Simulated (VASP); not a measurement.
Al2FeO4, 14 atoms in the cell. It takes space group I4_1/amd (No. 141, tetragonal). Conventional cell: a = 5.780 Å, b = 5.780 Å, c = 8.365 Å, α = 90.00°, β = 90.00°, γ = 90.00°. Fe (site symmetry -4m2) has 4 O at 2.01 Å as nearest neighbours. Al (site symmetry 2/m) has 6 O at 1.94 to 1.95 Å as nearest neighbours. O (site symmetry m) is surrounded by 3 Al at 1.94 to 1.95 Å and 1 Fe at 2.01 Å. 

| Item | Value |
| --- | --- |
| Program | VASP 6.6.1 |
| Task | single point |
| Functional | PBE |
| Potentials or basis | VASP PAW PBE potentials, release 64 (Fe, Al, O) |
| Cutoff | 520 eV |
| k mesh | 5 × 5 × 5 |
| Occupations | methfessel-paxton, width 0.0337 eV |
| Spin | collinear spin, typed start |
| Starting moments | [4.0, -4.0, 0.0, 0.0, 0.0, 0.0, 0.0, 0.0, 0.0, 0.0, 0.0, 0.0, 0.0, 0.0] μB |
| Hubbard terms | Fe d U = 3.54 eV |
| Dipole correction | no |
| Further INCAR settings | ALGO = Fast; EDIFF = 1e-06; NBANDS = 55; ISYM = 0 |

Potentials or basis: VASP PAW PBE potentials, release 64 (Fe, Al, O).

Launch:

```console
$ cat potpaw_PBE.64/Fe/POTCAR potpaw_PBE.64/Al/POTCAR potpaw_PBE.64/O/POTCAR > POTCAR
$ mpirun -np 1 vasp_std > vasp.out
```

Hardware: 1 thread of Intel(R) Xeon(R) 6975P-C (Granite Rapids) (shared host).

**Question.** Estimate the wall time of this run.

**Answer.** It took 26 min on 1 thread of Intel(R) Xeon(R) 6975P-C (Granite Rapids), on a shared host, peak memory 0.86 GiB. Counts: scf iterations 24, k points 63.
